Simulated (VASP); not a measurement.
# YTiO3 (Pnma) in VASP: single point with PBEsol+U

Aim: the single point of YTiO3 with PBEsol+U.

Program: VASP 6.6.1. These are calculated values, not measurements. Logs are shortened: lines on timing, memory, paths and dates and some standing lists are left out, and cuts for length are marked.

## 1. The cell of the first run

The structure is orthorhombic, space group Pnma (No. 62). The conventional cell has a = 5.690 Å, b = 7.613 Å, c = 5.338 Å, α = 90.00°, β = 90.00°, γ = 90.00°. Y (site symmetry m) has 9 O at 2.24 to 3.27 Å and 6 Ti at 3.09 to 3.40 Å within 3.4 Å. Within 2.7 Å of Ti (site symmetry -1) lie 6 O at 2.02 to 2.08 Å. O (site symmetry 1) has 2 Ti at 2.03 to 2.08 Å and 3 Y at 2.28 to 2.69 Å within 2.7 Å. O (site symmetry m) has 2 Ti at 2.02 Å and 2 Y at 2.24 to 2.31 Å within 2.7 Å.

## 2. Single point, PBEsol+U, collinear spin

INCAR

```
SYSTEM = YTiO3
ALGO = Normal
EDIFF = 1E-6
ENCUT = 520
GGA = PS
ISIF = 2
ISMEAR = 0
ISPIN = 2
KPAR = 4
LASPH = .TRUE.
LCHARG = .FALSE.
LDAU = .TRUE.
LDAUJ = 0 0 0
LDAUL = -1 2 -1
LDAUPRINT = 1
LDAUTYPE = 2
LDAUU = 0 6 0
LMAXMIX = 4
LORBIT = 11
LREAL = Auto
LWAVE = .FALSE.
MAGMOM = 0 0 0 0 1 1 1 1 0 0 0 0 0 0 0 0 0 0 0 0
NBANDS = 102
NELM = 150
PREC = Accurate
SIGMA = 0.02
```

KPOINTS

```
k-points
0
G
  4 3 4
  0 0 0
```

POSCAR

```
YTiO3
1.0
    5.6901000000      0.0000000000      0.0000000000
    0.0000000000      7.6130000000      0.0000000000
    0.0000000000      0.0000000000      5.3381000000
Y Ti O
4 4 12
Direct
    0.9266100000      0.7500000000      0.0210500000
    0.5733900000      0.2500000000      0.5210500000
    0.4266100000      0.7500000000      0.4789500000
    0.0733900000      0.2500000000      0.9789500000
    0.5000000000      0.5000000000      0.0000000000
    0.0000000000      0.5000000000      0.5000000000
    0.0000000000      0.0000000000      0.5000000000
    0.5000000000      0.0000000000      0.0000000000
    0.3094200000      0.4417600000      0.6903100000
    0.1905800000      0.5582400000      0.1903100000
    0.8094200000      0.0582400000      0.8096900000
    0.6905800000      0.9417600000      0.3096900000
    0.6905800000      0.5582400000      0.3096900000
    0.8094200000      0.4417600000      0.8096900000
    0.1905800000      0.9417600000      0.1903100000
    0.3094200000      0.0582400000      0.6903100000
    0.5426400000      0.7500000000      0.8791000000
    0.9573600000      0.2500000000      0.3791000000
    0.0426400000      0.7500000000      0.6209000000
    0.4573600000      0.2500000000      0.1209000000
```

Potentials or basis: VASP PAW PBE potentials, release 64 (Y_sv, Ti_sv, O).

Run with:

```bash
$ cat potpaw_PBE.64/Y_sv/POTCAR potpaw_PBE.64/Ti_sv/POTCAR potpaw_PBE.64/O/POTCAR > POTCAR
$ mpirun -np 4 vasp_std > vasp.out
```

OUTCAR:

```text
SYSTEM = YTiO3
   EDIFF = 1E-6
   ENCUT = 520
   GGA = PS
   ISIF = 2
   ISMEAR = 0
   ISPIN = 2
   LASPH = .TRUE.
   LORBIT = 11
   LREAL = Auto
   NELM = 150
   PREC = Accurate

 ion  position               nearest neighbor table
   1  0.927  0.750  0.021-  19 2.24  15 2.28  10 2.28  17 2.31  13 2.51  12 2.51  14 2.69  11 2.69
                             5 3.09   8 3.09   7 3.21   6 3.21   6 3.40   7 3.40   3 3.75   3 3.75
   2  0.573  0.250  0.521-  20 2.24  16 2.28   9 2.28  18 2.31  14 2.51  11 2.51  12 2.69  13 2.69
                             6 3.09   7 3.09   5 3.21   8 3.21   5 3.40   8 3.40   4 3.75   4 3.75
   3  0.427  0.750  0.479-  17 2.24  13 2.28  12 2.28  19 2.31  10 2.51  15 2.51   9 2.69  16 2.69
                             6 3.09   7 3.09   5 3.21   8 3.21   5 3.40   8 3.40   1 3.75   1 3.75
   4  0.073  0.250  0.979-  18 2.24  14 2.28  11 2.28  20 2.31   9 2.51  16 2.51  15 2.69  10 2.69
                             5 3.09   8 3.09   7 3.21   6 3.21   6 3.40   7 3.40   2 3.75   2 3.75
   5  0.500  0.500  0.000-  17 2.02  20 2.02   9 2.03  13 2.03  10 2.08  14 2.08   1 3.09   4 3.09
                             3 3.21   2 3.21   2 3.40   3 3.40
   6  0.000  0.500  0.500-  18 2.02  19 2.02  10 2.03  14 2.03  13 2.08   9 2.08   2 3.09   3 3.09
                             1 3.21   4 3.21   1 3.40   4 3.40
   7  0.000  0.000  0.500-  18 2.02  19 2.02  11 2.03  15 2.03  12 2.08  16 2.08   2 3.09   3 3.09
                             1 3.21   4 3.21   1 3.40   4 3.40
   8  0.500  0.000  0.000-  17 2.02  20 2.02  12 2.03  16 2.03  15 2.08  11 2.08   1 3.09   4 3.09
                             3 3.21   2 3.21   2 3.40   3 3.40
   9  0.309  0.442  0.690-   5 2.03   6 2.08   2 2.28   4 2.51   3 2.69
  10  0.191  0.558  0.190-   6 2.03   5 2.08   1 2.28   3 2.51   4 2.69
  11  0.809  0.058  0.810-   7 2.03   8 2.08   4 2.28   2 2.51   1 2.69
  12  0.691  0.942  0.310-   8 2.03   7 2.08   3 2.28   1 2.51   2 2.69
  13  0.691  0.558  0.310-   5 2.03   6 2.08   3 2.28   1 2.51   2 2.69
  14  0.809  0.442  0.810-   6 2.03   5 2.08   4 2.28   2 2.51   1 2.69
  15  0.191  0.942  0.190-   7 2.03   8 2.08   1 2.28   3 2.51   4 2.69
  16  0.309  0.058  0.690-   8 2.03   7 2.08   2 2.28   4 2.51   3 2.69
  17  0.543  0.750  0.879-   5 2.02   8 2.02   3 2.24   1 2.31
  18  0.957  0.250  0.379-   6 2.02   7 2.02   4 2.24   2 2.31
  19  0.043  0.750  0.621-   6 2.02   7 2.02   1 2.24   3 2.31
  20  0.457  0.250  0.121-   5 2.02   8 2.02   2 2.24   4 2.31

  LATTYP: Found a simple orthorhombic cell.
 ALAT       =     5.3381000000
 B/A-ratio  =     1.0659410652
 C/A-ratio  =     1.4261628669

  Lattice vectors:

 A1 = (   0.0000000000,   0.0000000000,   5.3381000000)
 A2 = (   5.6901000000,   0.0000000000,   0.0000000000)
 A3 = (   0.0000000000,   7.6130000000,   0.0000000000)

Analysis of symmetry for initial positions (statically):
=====================================================================
 Subroutine PRICEL returns:
 Original cell was already a primitive cell.

 Routine SETGRP: Setting up the symmetry group for a
 simple orthorhombic supercell.

 Subroutine GETGRP returns: Found  8 space group operations
 (whereof  2 operations were pure point group operations)
 out of a pool of  8 trial point group operations.

The static configuration has the point symmetry S_2 .
 The point group associated with its full space group is D_2h.

Analysis of symmetry for dynamics (positions and initial velocities):
=====================================================================
 Subroutine PRICEL returns:
 Original cell was already a primitive cell.

 Routine SETGRP: Setting up the symmetry group for a
 simple orthorhombic supercell.

 Subroutine GETGRP returns: Found  8 space group operations
[... 169 lines left out ...]
  volume/ion in A,a.u.               =      11.56        78.02
  Fermi-wavevector in a.u.,A,eV,Ry     =   1.459941  2.758888 28.999834  2.131428
  Thomas-Fermi vector in A             =   2.576449
   LORBIT       =     11    0 simple, 1 ext, 2 COOP (PROOUT), +10 PAW based schemes
 LDA+U is selected, type is set to LDAUTYPE =  2
   angular momentum for each species LDAUL =    -1    2   -1
   U (eV)           for each species LDAUU =   0.0  6.0  0.0
   J (eV)           for each species LDAUJ =   0.0  0.0  0.0
   GGA     = PS    functional components
   LHFCALC =     F    Hartree Fock is set to
   AEXX    =    0.0000 exact exchange contribution
   IVDW    =     0    specifies the selected vdW correction
   LEPSILON=     F    determine dielectric tensor
   LRPA    =     F    only Hartree local field effects (RPA)
 spin polarized calculation
 Gauss-broadening in eV      SIGMA  =   0.02
  energy-cutoff  :      520.00
  volume of cell :      231.24
 maximum number of plane-waves:      6240
   NGX = 21   NGY = 29   NGZ = 19

atom =   5  type =  2  l = 2

 onsite density matrix

spin component  1
[... 116 lines left out ...]
  o =  0.0392  v =  0.0000  0.0000  0.0000  0.0000  0.0000  0.5611 -0.6028  0.0967 -0.0237 -0.5585      0.0000  0.0000  0.0000  0.0000  0.0000  0.0000  0.0000  0.0000  0.0000  0.0000
  o =  0.0419  v =  0.0000  0.0000  0.0000  0.0000  0.0000 -0.4968 -0.1120  0.6529 -0.5049 -0.2438      0.0000  0.0000  0.0000  0.0000  0.0000  0.0000  0.0000  0.0000  0.0000  0.0000
  o =  0.0494  v =  0.6060 -0.0034 -0.6185  0.4722  0.1651  0.0000  0.0000  0.0000  0.0000  0.0000      0.0000  0.0000  0.0000  0.0000  0.0000  0.0000  0.0000  0.0000  0.0000  0.0000
  o =  0.0520  v =  0.0000  0.0000  0.0000  0.0000  0.0000  0.5829  0.5997  0.5470 -0.0156  0.0338      0.0000  0.0000  0.0000  0.0000  0.0000  0.0000  0.0000  0.0000  0.0000  0.0000
  o =  0.0630  v = -0.4812 -0.7072 -0.4916  0.0248 -0.1611  0.0000  0.0000  0.0000  0.0000  0.0000      0.0000  0.0000  0.0000  0.0000  0.0000  0.0000  0.0000  0.0000  0.0000  0.0000
  o =  0.1433  v =  0.0000  0.0000  0.0000  0.0000  0.0000 -0.3134  0.2402  0.1266  0.6996 -0.5819      0.0000  0.0000  0.0000  0.0000  0.0000  0.0000  0.0000  0.0000  0.0000  0.0000
  o =  0.1569  v =  0.2771 -0.2443 -0.1385 -0.7326  0.5547  0.0000  0.0000  0.0000  0.0000  0.0000      0.0000  0.0000  0.0000  0.0000  0.0000  0.0000  0.0000  0.0000  0.0000  0.0000
  o =  0.1678  v =  0.0000  0.0000  0.0000  0.0000  0.0000  0.0182  0.4547 -0.4992 -0.5047 -0.5375      0.0000  0.0000  0.0000  0.0000  0.0000  0.0000  0.0000  0.0000  0.0000  0.0000
  o =  0.1833  v = -0.0067 -0.4576  0.5068  0.4748  0.5553  0.0000  0.0000  0.0000  0.0000  0.0000      0.0000  0.0000  0.0000  0.0000  0.0000  0.0000  0.0000  0.0000  0.0000  0.0000
  o =  0.8684  v = -0.5696  0.4803 -0.3160  0.1196  0.5751  0.0000  0.0000  0.0000  0.0000  0.0000      0.0000  0.0000  0.0000  0.0000  0.0000  0.0000  0.0000  0.0000  0.0000  0.0000

 number of electron     164.0000029 magnetization       3.9999794

 Free energy of the ion-electron system (eV)
  ---------------------------------------------------
  ext. energy  EPLUGINS =         0.00000000
  ---------------------------------------------------
  free energy    TOTEN  =      -176.18758886 eV

  energy without entropy =     -176.18758886  energy(sigma->0) =     -176.18758886

 E-fermi :   5.8756     XC(G=0): -11.7778

 val. band max:        5.7592107419   @ k =   0.2500   0.3333   0.0000
 cond. band min:       8.7523023690   @ k =   0.2500   0.0000   0.0000
 fundamental gap:      2.9930916272
 Fermi energy:         5.8755972547

 spin component 1

 k-point     1 :       0.0000    0.0000    0.0000
  band No.  band energies     occupation
      1     -51.5781      1.00000
      2     -51.5760      1.00000
      3     -51.5751      1.00000
      4     -51.5730      1.00000
      5     -35.7980      1.00000
      6     -35.7887      1.00000
[... 1735 lines left out ...]
     93      10.2724      0.00000
     94      10.2724      0.00000
 Fermi energy:         5.8755972547

 spin component 2

 k-point     1 :       0.0000    0.0000    0.0000
  band No.  band energies     occupation
      1     -50.7320      1.00000
      2     -50.7297      1.00000
      3     -50.7288      1.00000
      4     -50.7266      1.00000
      5     -35.7930      1.00000
      6     -35.7836      1.00000
[... 1735 lines left out ...]
     93      10.6740      0.00000
     94      10.6740      0.00000
 [bands above 94 left out]

------------------------ aborting loop because EDIFF is reached ----------------------------------------

  FORCE on cell =-STRESS in cart. coord.  units (eV):
  Direction    XX          YY          ZZ          XY          YZ          ZX
  --------------------------------------------------------------------------------------
  -------------------------------------------------------------------------------------
  Total        5.6018966      6.5642125      6.0035470      0.0000000      0.0000000      0.0000000
  in kB       38.8135381     45.4810808     41.5964303      0.0000000      0.0000000      0.0000000
  external PRESSURE =      41.9636831 kB  Pullay stress =       0.0000000 kB

 VOLUME and BASIS-vectors are now :
 -----------------------------------------------------------------------------
  energy-cutoff  :      520.00
  volume of cell :      231.24
      direct lattice vectors                 reciprocal lattice vectors
     5.690100000  0.000000000  0.000000000     0.175743836  0.000000000  0.000000000
     0.000000000  7.613000000  0.000000000     0.000000000  0.131354262  0.000000000
     0.000000000  0.000000000  5.338100000     0.000000000  0.000000000  0.187332572

 POSITION                                       TOTAL-FORCE (eV/Angst)
 -----------------------------------------------------------------------------------
      5.27250      5.70975      0.11237         0.111010     -0.000000      0.037639
      3.26265      1.90325      2.78142        -0.111010     -0.000000      0.037639
      2.42745      5.70975      2.55668         0.111010     -0.000000     -0.037639
      0.41760      1.90325      5.22573        -0.111010     -0.000000     -0.037639
      2.84505      3.80650      0.00000         0.000000     -0.000000     -0.000000
      0.00000      3.80650      2.66905         0.000000     -0.000000     -0.000000
[... 12 lines left out ...]
      0.24263      5.70975      3.31443         0.160663     -0.000000      0.467789
      2.60242      1.90325      0.64538        -0.160663     -0.000000      0.467789
 -----------------------------------------------------------------------------------
    total drift:                               -0.000000      0.000000     -0.000000

  FREE ENERGIE OF THE ION-ELECTRON SYSTEM (eV)
  ---------------------------------------------------
  free  energy   TOTEN  =      -176.1875888594 eV

  energy  without entropy=     -176.1875888594  energy(sigma->0) =     -176.18758886

 total charge

# of ion       s       p       d       f       tot
--------------------------------------------------
    1        2.172   6.451   0.988   0.139   9.750
    2        2.172   6.451   0.988   0.139   9.750
    3        2.172   6.451   0.988   0.139   9.750
    4        2.172   6.451   0.988   0.139   9.750
    5        2.196   6.238   1.741   0.000  10.176
    6        2.196   6.238   1.741   0.000  10.176
[... 12 lines left out ...]
   19        1.554   3.531   0.000   0.000   5.085
   20        1.554   3.531   0.000   0.000   5.085
--------------------------------------------------
tot         36.087  92.888  10.918   0.554 140.448

 magnetization (x)

# of ion       s       p       d       f       tot
--------------------------------------------------
    1       -0.000  -0.001   0.011   0.004   0.014
    2       -0.000  -0.001   0.011   0.004   0.014
    3       -0.000  -0.001   0.011   0.004   0.014
    4       -0.000  -0.001   0.011   0.004   0.014
    5        0.007   0.008   0.873   0.000   0.887
    6        0.007   0.008   0.873   0.000   0.887
[... 12 lines left out ...]
   19       -0.001   0.000   0.000   0.000  -0.000
   20       -0.001   0.000   0.000   0.000  -0.000
--------------------------------------------------
tot          0.016   0.061   3.534   0.016   3.627
```

It took 13 min on 4 MPI ranks of Intel Xeon Platinum 8375C at 2.90GHz (Ice Lake), shared host; peak memory 0.76 GiB.

Results:

```
Free energy                                           : -176.1876 eV
Pressure                                              : 4.2 GPa
Largest force                                         : 0.495 eV/Å
Band gap on the k mesh                                : 2.99 eV (least direct gap 3.01 eV)
Net moment                                            : 4.00 μB per cell
Site moments                                          : Y +0.01; Ti +0.89; O +0.00, -0.00 (each value once) μB
Valence electrons inside the program's atomic spheres : Y 9.75; Ti 10.18; O 5.05, 5.08 (each value once)
```

Forces in eV/Å, atoms in the order of the input:
```
Y    0.111  0.000  0.038
Y   -0.111  0.000  0.038
Y    0.111  0.000 -0.038
Y   -0.111  0.000 -0.038
Ti   0.000  0.000  0.000
Ti   0.000  0.000  0.000
Ti   0.000  0.000  0.000
Ti   0.000  0.000  0.000
O    0.171 -0.285 -0.206
O   -0.171  0.285 -0.206
O    0.171  0.285  0.206
O   -0.171 -0.285  0.206
O   -0.171  0.285  0.206
O    0.171 -0.285  0.206
O   -0.171 -0.285 -0.206
O    0.171  0.285 -0.206
O    0.161  0.000 -0.468
O   -0.161  0.000 -0.468
O    0.161  0.000  0.468
O   -0.161  0.000  0.468
```

Eigenvalues of the final occupation matrices:
```csv
site,spin,trace,eigenvalues
site 5 d,1,1.32,0.05 0.06 0.16 0.18 0.87
site 5 d,2,0.44,0.04 0.04 0.05 0.14 0.17
site 6 d,1,1.32,0.05 0.06 0.16 0.18 0.87
site 6 d,2,0.44,0.04 0.04 0.05 0.14 0.17
site 7 d,1,1.32,0.05 0.06 0.16 0.18 0.87
site 7 d,2,0.44,0.04 0.04 0.05 0.14 0.17
site 8 d,1,1.32,0.05 0.06 0.16 0.18 0.87
site 8 d,2,0.44,0.04 0.04 0.05 0.14 0.17
```

Caveat: the cell stands under pressure; the PAW data sets were made with another functional, which shifts forces and pressure a little. A k mesh can miss the band edges.
